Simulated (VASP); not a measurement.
# TiBe2 (Fd-3m) in VASP: further runs

The runs below take TiBe2 through single point, relaxation of cell and atoms, with PBEsol.

All numbers are computed with VASP 6.6.1; they aren't measurements. Logs are shortened: lines on timing, memory, paths and dates and some standing lists are left out, and cuts for length are marked.

**1. The cell of the first run**

Symmetry: Fd-3m, No. 227, cubic system. Conventional cell: a = 6.109 Å, b = 6.109 Å, c = 6.109 Å, α = 90.00°, β = 90.00°, γ = 90.00°. Within 3.3 Å of Ti (site symmetry -43m) lie 12 Be at 2.53 Å and 4 Ti at 2.65 Å. Within 2.9 Å of Be (site symmetry -3m) lie 6 Be at 2.16 Å and 6 Ti at 2.53 Å.

**2. Single point, PBEsol**

The input, INCAR:

```
PREC = Accurate
ENCUT = 520
EDIFF = 1E-6
ISMEAR = 1
SIGMA = 0.1
LREAL = F
LASPH = T
NELM = 80
ALGO = Normal
ISIF = 2
LWAVE = F
LCHARG = T
GGA = PS
LELF = T
LVHAR = T
NBANDS = 25
```

The input, KPOINTS:

```
Automatic mesh
0
Gamma
  7 7 7
```

The input, POSCAR:

```
TiBe2
1.0
    0.0000000000      3.0546354811      3.0546354811
    3.0546354811      0.0000000000      3.0546354811
    3.0546354811      3.0546354811      0.0000000000
Ti Be
2 4
Direct
    0.2500000000      0.2500000000      0.2500000000
    0.0000000000      0.0000000000      0.0000000000
    0.6250000000      0.1250000000      0.6250000000
    0.6250000000      0.6250000000      0.1250000000
    0.1250000000      0.6250000000      0.6250000000
    0.6250000000      0.6250000000      0.6250000000
```

Potentials or basis: VASP PAW PBE potentials, release 64 (Ti_sv, Be).

On the command line:

```console
$ cat potpaw_PBE.64/Ti_sv/POTCAR potpaw_PBE.64/Be/POTCAR > POTCAR
$ mpirun -np 1 vasp_std > vasp.out
```

OUTCAR:

```text
PREC = Accurate
   ENCUT = 520
   EDIFF = 1E-6
   ISMEAR = 1
   LREAL = F
   LASPH = T
   NELM = 80
   ISIF = 2
   GGA = PS

 ion  position               nearest neighbor table
   1  0.250  0.250  0.250-   3 2.53   4 2.53   5 2.53   3 2.53   5 2.53   6 2.53   4 2.53   5 2.53
                             6 2.53   3 2.53   4 2.53   6 2.53   2 2.65   2 2.65   2 2.65   2 2.65
   2  0.000  0.000  0.000-   3 2.53   4 2.53   6 2.53   4 2.53   5 2.53   6 2.53   3 2.53   5 2.53
                             6 2.53   3 2.53   4 2.53   5 2.53   1 2.65   1 2.65   1 2.65   1 2.65
   3  0.625  0.125  0.625-   6 2.16   4 2.16   4 2.16   5 2.16   6 2.16   5 2.16   1 2.53   1 2.53
                             2 2.53   1 2.53   2 2.53   2 2.53
   4  0.625  0.625  0.125-   6 2.16   3 2.16   5 2.16   6 2.16   3 2.16   5 2.16   1 2.53   2 2.53
                             2 2.53   1 2.53   2 2.53   1 2.53
   5  0.125  0.625  0.625-   6 2.16   4 2.16   3 2.16   3 2.16   4 2.16   6 2.16   1 2.53   2 2.53
                             1 2.53   2 2.53   1 2.53   2 2.53
   6  0.625  0.625  0.625-   3 2.16   4 2.16   5 2.16   4 2.16   3 2.16   5 2.16   2 2.53   1 2.53
                             2 2.53   1 2.53   2 2.53   1 2.53

  LATTYP: Found a face centered cubic cell.
 ALAT       =     6.1092709622

  Lattice vectors:

 A1 = (   0.0000000000,   3.0546354811,   3.0546354811)
 A2 = (   3.0546354811,   0.0000000000,   3.0546354811)
 A3 = (   3.0546354811,   3.0546354811,   0.0000000000)

Analysis of symmetry for initial positions (statically):
=====================================================================
 Subroutine PRICEL returns:
 Original cell was already a primitive cell.

 Routine SETGRP: Setting up the symmetry group for a
 face centered cubic supercell.

 Subroutine GETGRP returns: Found 48 space group operations
 (whereof 24 operations were pure point group operations)
 out of a pool of 48 trial point group operations.

The static configuration has the point symmetry T_d .
 The point group associated with its full space group is O_h .

Analysis of symmetry for dynamics (positions and initial velocities):
=====================================================================
 Subroutine PRICEL returns:
 Original cell was already a primitive cell.

 Routine SETGRP: Setting up the symmetry group for a
 face centered cubic supercell.

 Subroutine GETGRP returns: Found 48 space group operations
 (whereof 24 operations were pure point group operations)
 out of a pool of 48 trial point group operations.

The dynamic configuration has the point symmetry T_d .
[... 107 lines left out ...]
   IBRION =     -1    ionic relax: 0-MD 1-quasi-New 2-CG
   NFREE  =      0    steps in history (QN), initial steepest desc. (CG)
   ISIF   =      2    stress and relaxation
   ISYM   =      2    0-nonsym 1-usesym 2-fastsym
   POTIM  = 0.5000    time-step for ionic-motion
   TEBEG  =    0.0;   TEEND  =   0.0 temperature during run
   PSTRESS=    0.0 pullay stress
   NELECT =      32.0000    total number of electrons
   NUPDOWN=      -1.0000    fix difference up-down
   EMIN   =  10.00;   EMAX   =-10.00  energy-range for DOS
   EFERMI =   0.00;   METHOD = LEGACY
   ISMEAR =     1;   SIGMA  =   0.10  broadening in eV -4-tet -1-fermi 0-gaus
   EFERMI_NEDOS =   21; number of points for ismear=-14 and -15
   IALGO  =     38    algorithm
   IMIX   =      4    mixing-type and parameters
     AMIX     =   0.40;   BMIX     =  1.00
     AMIX_MAG =   1.60;   BMIX_MAG =  1.00
  volume/ion in A,a.u.               =       9.50        64.11
  Fermi-wavevector in a.u.,A,eV,Ry     =   1.350482  2.552041 24.814324  1.823801
  Thomas-Fermi vector in A             =   2.477983
   LORBIT       =      0    0 simple, 1 ext, 2 COOP (PROOUT), +10 PAW based schemes
   GGA     = PS    functional components
   LHFCALC =     F    Hartree Fock is set to
   AEXX    =    0.0000 exact exchange contribution
   IVDW    =     0    specifies the selected vdW correction
   LEPSILON=     F    determine dielectric tensor
   LRPA    =     F    only Hartree local field effects (RPA)
 non-spin polarized calculation
 Methfessel and Paxton  Order N= 1 SIGMA  =   0.10
  energy-cutoff  :      520.00
  volume of cell :       57.00
 maximum number of plane-waves:      1548
   NGX = 17   NGY = 17   NGZ = 17

 number of electron      31.9999989 magnetization

 Free energy of the ion-electron system (eV)
  ---------------------------------------------------
  ext. energy  EPLUGINS =         0.00000000
  ---------------------------------------------------
  free energy    TOTEN  =       -33.24036377 eV

  energy without entropy =      -33.24322780  energy(sigma->0) =      -33.24131845

 E-fermi :   8.2681     XC(G=0): -11.8036

 val. band max:        8.2462960127   @ k =   0.4286   0.1429   0.0000
 cond. band min:       8.2830354689   @ k =   0.4286   0.0000   0.0000
 fundamental gap:      0.0367394562
 Fermi energy:         8.2681202738

 k-point     1 :       0.0000    0.0000    0.0000
  band No.  band energies     occupation
      1     -47.5795      2.00000
      2     -47.3344      2.00000
      3     -24.0883      2.00000
      4     -24.0883      2.00000
      5     -24.0883      2.00000
      6     -23.6745      2.00000
[... 549 lines left out ...]
     24      13.2201      0.00000
     25      15.7563      0.00000

------------------------ aborting loop because EDIFF is reached ----------------------------------------

  FORCE on cell =-STRESS in cart. coord.  units (eV):
  Direction    XX          YY          ZZ          XY          YZ          ZX
  --------------------------------------------------------------------------------------
  -------------------------------------------------------------------------------------
  Total        7.1277745      7.1277745      7.1277745      0.0000000     -0.0000000      0.0000000
  in kB      200.3347849    200.3347849    200.3347849      0.0000000     -0.0000000      0.0000000
  external PRESSURE =     200.3347849 kB  Pullay stress =       0.0000000 kB

 VOLUME and BASIS-vectors are now :
 -----------------------------------------------------------------------------
  energy-cutoff  :      520.00
  volume of cell :       57.00
      direct lattice vectors                 reciprocal lattice vectors
     0.000000000  3.054635481  3.054635481    -0.163685652  0.163685652  0.163685652
     3.054635481  0.000000000  3.054635481     0.163685652 -0.163685652  0.163685652
     3.054635481  3.054635481  0.000000000     0.163685652  0.163685652 -0.163685652

 POSITION                                       TOTAL-FORCE (eV/Angst)
 -----------------------------------------------------------------------------------
      1.52732      1.52732      1.52732         0.000000      0.000000      0.000000
      0.00000      0.00000      0.00000        -0.000000     -0.000000     -0.000000
      2.29098      3.81829      2.29098         0.000000     -0.000000      0.000000
      2.29098      2.29098      3.81829         0.000000     -0.000000      0.000000
      3.81829      2.29098      2.29098         0.000000     -0.000000      0.000000
      3.81829      3.81829      3.81829         0.000000     -0.000000      0.000000
 -----------------------------------------------------------------------------------
    total drift:                               -0.000000      0.000000      0.000000

  FREE ENERGIE OF THE ION-ELECTRON SYSTEM (eV)
  ---------------------------------------------------
  free  energy   TOTEN  =       -33.2403637716 eV

  energy  without entropy=      -33.2432278018  energy(sigma->0) =      -33.24131845
```

OSZICAR:

```text
N       E                     dE             d eps       ncg     rms          rms(c)
DAV:   1     0.313574155360E+03    0.31357E+03   -0.14967E+04  1000   0.143E+03
DAV:   2    -0.894898497216E+01   -0.32252E+03   -0.31107E+03  1000   0.426E+02
DAV:   3    -0.392671244089E+02   -0.30318E+02   -0.29120E+02  1715   0.118E+02
DAV:   4    -0.409700462923E+02   -0.17029E+01   -0.16870E+01  1312   0.243E+01
DAV:   5    -0.410429560076E+02   -0.72910E-01   -0.72903E-01  1542   0.441E+00    0.191E+01
DAV:   6    -0.335056999886E+02    0.75373E+01   -0.41216E+01  1316   0.530E+01    0.670E+00
DAV:   7    -0.332263293894E+02    0.27937E+00   -0.67907E+00  1219   0.216E+01    0.449E+00
DAV:   8    -0.334088007138E+02   -0.18247E+00   -0.14110E+00  1271   0.969E+00    0.307E+00
DAV:   9    -0.332396756847E+02    0.16913E+00   -0.72802E-01  1265   0.751E+00    0.204E-01
DAV:  10    -0.332409740932E+02   -0.12984E-02   -0.22333E-02  1211   0.107E+00    0.161E-01
DAV:  11    -0.332402520647E+02    0.72203E-03   -0.29910E-03  1378   0.492E-01    0.152E-01
DAV:  12    -0.332403736658E+02   -0.12160E-03   -0.83561E-04  1115   0.265E-01    0.280E-02
DAV:  13    -0.332403884384E+02   -0.14773E-04   -0.81409E-05  1316   0.532E-02    0.407E-02
DAV:  14    -0.332403664671E+02    0.21971E-04   -0.35952E-05  1261   0.585E-02    0.165E-02
DAV:  15    -0.332403634910E+02    0.29761E-05   -0.20326E-05  1515   0.356E-02    0.625E-03
DAV:  16    -0.332403637716E+02   -0.28060E-06   -0.17032E-06   826   0.106E-02
   1 F= -.33240364E+02 E0= -.33241318E+02  d E =0.286403E-02
```

Run time: 14 s. Hardware: 1 thread of Intel Xeon 6975P-C (Granite Rapids), shared host; peak memory 0.18 GiB.

What came out:

```
Free energy            : -33.2404 eV
Pressure               : 20.0 GPa
Band gap on the k mesh : zero (bands 16 and 17 overlap by 0.99 eV)
```

Levels at points of the mesh, in eV from the Fermi level:
```tsv
k point	band 14	band 15	band 16	band 17	band 18	band 19
(0.00, 0.00, 0.00)	-2.01	-2.01	-0.62	-0.62	-0.62	3.56
```

Caveat: the cell stands under pressure; the PAW data sets were made with another functional, which shifts forces and pressure a little.

**3. Single point, PBEsol**

This run uses another cell than the first one, of 10.05 Å³/atom.

The input, INCAR:

```
SYSTEM = TiBe2
ALGO = Normal
EDIFF = 1E-6
ENCUT = 520
GGA = PS
ISIF = 2
ISMEAR = 1
LASPH = .True.
LCHARG = .False.
LREAL = .False.
LWAVE = .False.
NBANDS = 25
NELM = 60
PREC = Accurate
SIGMA = 0.1
```

The input, KPOINTS:

```
k-points
0
Gamma
  7 7 7
  0 0 0
```

POSCAR, as its differences from that of step 2:

```diff
@@ -2,5 +2,5 @@
 1.0
-    0.0000000000      3.0546354811      3.0546354811
-    3.0546354811      0.0000000000      3.0546354811
-    3.0546354811      3.0546354811      0.0000000000
+    0.0000000000      3.1127681811      3.1127681811
+    3.1127681811      0.0000000000      3.1127681811
+    3.1127681811      3.1127681811      0.0000000000
 Ti Be
```

Potentials or basis: VASP PAW PBE potentials, release 64 (Ti_sv, Be).

On the command line:

```console
$ cat potpaw_PBE.64/Ti_sv/POTCAR potpaw_PBE.64/Be/POTCAR > POTCAR
$ mpirun -np 1 vasp_std > vasp.out
```

Run time: 19 s. Hardware: 1 thread of Intel Xeon 6975P-C (Granite Rapids), shared host; peak memory 0.2 GiB.

Results (log left out):

* Free energy: -33.5494 eV
* Pressure: 10.0 GPa
* Band gap on the k mesh: zero (bands 16 and 17 overlap by 0.96 eV)

Levels at points of the mesh, in eV from the Fermi level:
```tsv
k point	band 15	band 16	band 17	band 18	band 19	band 20
(0.00, 0.00, 0.00)	-1.91	-0.60	-0.60	-0.60	3.35	3.35
```

Caveat: the cell stands under pressure; the PAW data sets were made with another functional, which shifts forces and pressure a little.

**4. Single point, PBEsol**

This run uses another cell than the first one, of 10.77 Å³/atom.

The input, INCAR:

```
PREC     = Accurate       # precision mode
ENCUT    = 520            # plane-wave cutoff, eV
EDIFF    = 1E-6           # SCF threshold, eV
ISMEAR   = 1              # smearing method
SIGMA    = 0.1            # smearing width, eV
LREAL    = F              # projectors in reciprocal space
LASPH    = T              # aspherical terms in the spheres
NELM     = 100            # most SCF steps
ALGO     = Normal         # electronic algorithm
ISIF     = 2              # what is computed and relaxed
LWAVE    = F              # write WAVECAR
LCHARG   = F              # write CHGCAR
GGA      = PS             # functional
NBANDS   = 25             # bands
```

The input, KPOINTS:

```
regular mesh
0
Gamma
  7 7 7
```

POSCAR, as its differences from that of step 3:

```diff
@@ -2,5 +2,5 @@
 1.0
-    0.0000000000      3.1127681811      3.1127681811
-    3.1127681811      0.0000000000      3.1127681811
-    3.1127681811      3.1127681811      0.0000000000
+    0.0000000000      3.1853484104      3.1853484104
+    3.1853484104      0.0000000000      3.1853484104
+    3.1853484104      3.1853484104      0.0000000000
 Ti Be
```

On the command line:

```console
$ cat potpaw_PBE.64/Ti_sv/POTCAR potpaw_PBE.64/Be/POTCAR > POTCAR
$ mpirun -np 1 vasp_std > vasp.out
```

Run time: 18 s. Hardware: 1 thread of Intel Xeon 6975P-C (Granite Rapids), shared host; peak memory 0.2 GiB.

It converged, with:

* Free energy: -33.6805 eV
* Pressure: 0.1 GPa
* Band gap on the k mesh: zero (bands 16 and 17 overlap by 0.93 eV)

Levels at points of the mesh, in eV from the Fermi level:
| k point | band 13 | band 14 | band 15 | band 16 | band 17 | band 18 | band 19 | band 20 | band 21 | band 22 |
| --- | --- | --- | --- | --- | --- | --- | --- | --- | --- | --- |
| (0.00, 0.00, 0.00) | -1.79 | -1.79 | -1.79 | -0.59 | -0.59 | -0.59 | 3.10 | 3.10 | 5.41 | 5.41 |

Caveat: the PAW data sets were made with another functional, which shifts forces and pressure a little.

**5. Relaxation of cell and atoms, PBEsol**

This run uses another cell than the first one, of 11.12 Å³/atom.

The input, INCAR:

```
SYSTEM = TiBe2
  PREC = Accurate
  ENCUT = 600
  EDIFF = 1E-7
  ISMEAR = 1
  SIGMA = 0.1
  LREAL = .FALSE.
  LASPH = .TRUE.
  NELM = 80
  ALGO = Normal
  ISIF = 3
  LWAVE = .FALSE.
  LCHARG = .FALSE.
  GGA = PS
  IBRION = 2
  NSW = 60
  EDIFFG = -0.005
```

The input, KPOINTS:

```
regular mesh
0
G
  7 7 7
  0 0 0
```

POSCAR, as its differences from that of step 4:

```diff
@@ -2,5 +2,5 @@
 1.0
-    0.0000000000      3.1853484104      3.1853484104
-    3.1853484104      0.0000000000      3.1853484104
-    3.1853484104      3.1853484104      0.0000000000
+    0.0000000000      3.2188600000      3.2188600000
+    3.2188600000      0.0000000000      3.2188600000
+    3.2188600000      3.2188600000      0.0000000000
 Ti Be
```

On the command line:

```console
$ cat potpaw_PBE.64/Ti_sv/POTCAR potpaw_PBE.64/Be/POTCAR > POTCAR
$ mpirun -np 1 vasp_std > vasp.out
```

Wall time 43 s (1 thread of Intel Xeon 6975P-C (Granite Rapids), shared host); peak memory 0.22 GiB.

Results (log left out):

```
Free energy                           : -33.6811 eV
Relaxed volume                        : 10.78 Å³/atom
Relaxed cell                          : a = 4.506 Å, b = 4.506 Å, c = 4.506 Å, α = 60.00°, β = 60.00°, γ = 60.00°
Space group after relaxing (to 0.1 Å) : Fd-3m (No. 227)
Energy gained by relaxing             : 4.0 meV/atom
Ionic steps                           : 3
Pressure after relaxing               : 0.0 GPa
Band gap on the k mesh                : zero (bands 16 and 17 overlap by 0.93 eV)
```

Step by step:
| step | energy change (eV) | largest force (eV/Å) | pressure (GPa) | volume (Å³) |
| --- | --- | --- | --- | --- |
| 1 | 0.0000 | 0.0000 | -3.75 | 66.70 |
| 2 | -0.0230 | 0.0000 | 0.91 | 64.22 |
| 3 | -0.0243 | 0.0000 | 0.01 | 64.67 |

Final structure:
```
CELL_PARAMETERS angstrom
0.00000 3.18589 3.18589
3.18589 0.00000 3.18589
3.18589 3.18589 0.00000
ATOMIC_POSITIONS crystal
Ti 0.25000 0.25000 0.25000
Ti 0.00000 0.00000 0.00000
Be 0.62500 0.12500 0.62500
Be 0.62500 0.62500 0.12500
Be 0.12500 0.62500 0.62500
Be 0.62500 0.62500 0.62500
```

Levels at points of the mesh, in eV from the Fermi level:
```tsv
k point	band 15	band 16	band 17	band 18	band 19	band 20
(0.00, 0.00, 0.00)	-1.79	-0.59	-0.59	-0.59	3.10	3.10
```

Caveat: the PAW data sets were made with another functional, which shifts forces and pressure a little.

**6. Summary**

| task | cell | cutoff (eV) | gap on the mesh (eV) | pressure (GPa) |
| --- | --- | --- | --- | --- |
| single point | a = 4.320 Å, angles 60.0°, 6 atoms | 520 | none | 20.0 |
| single point | a = 4.402 Å, angles 60.0°, 6 atoms | 520 | none | 10.0 |
| single point | a = 4.505 Å, angles 60.0°, 6 atoms | 520 | none | 0.1 |
| relaxation of cell and atoms | relaxed from a = 4.552 Å, angles 60.0°, 6 atoms | 600 | none | 0.0 |

Alike in all rows: level PBEsol; potentials or basis VASP PAW PBE potentials, release 64 (Ti_sv, Be); no spin polarisation; k mesh 7 × 7 × 7; smearing methfessel-paxton 0.1 eV.

Caveats: the PAW data sets were made with another functional, which shifts forces and pressure a little; the cell stands under pressure (at least some runs).

Absolute energies hang on the potentials; compare differences alone.
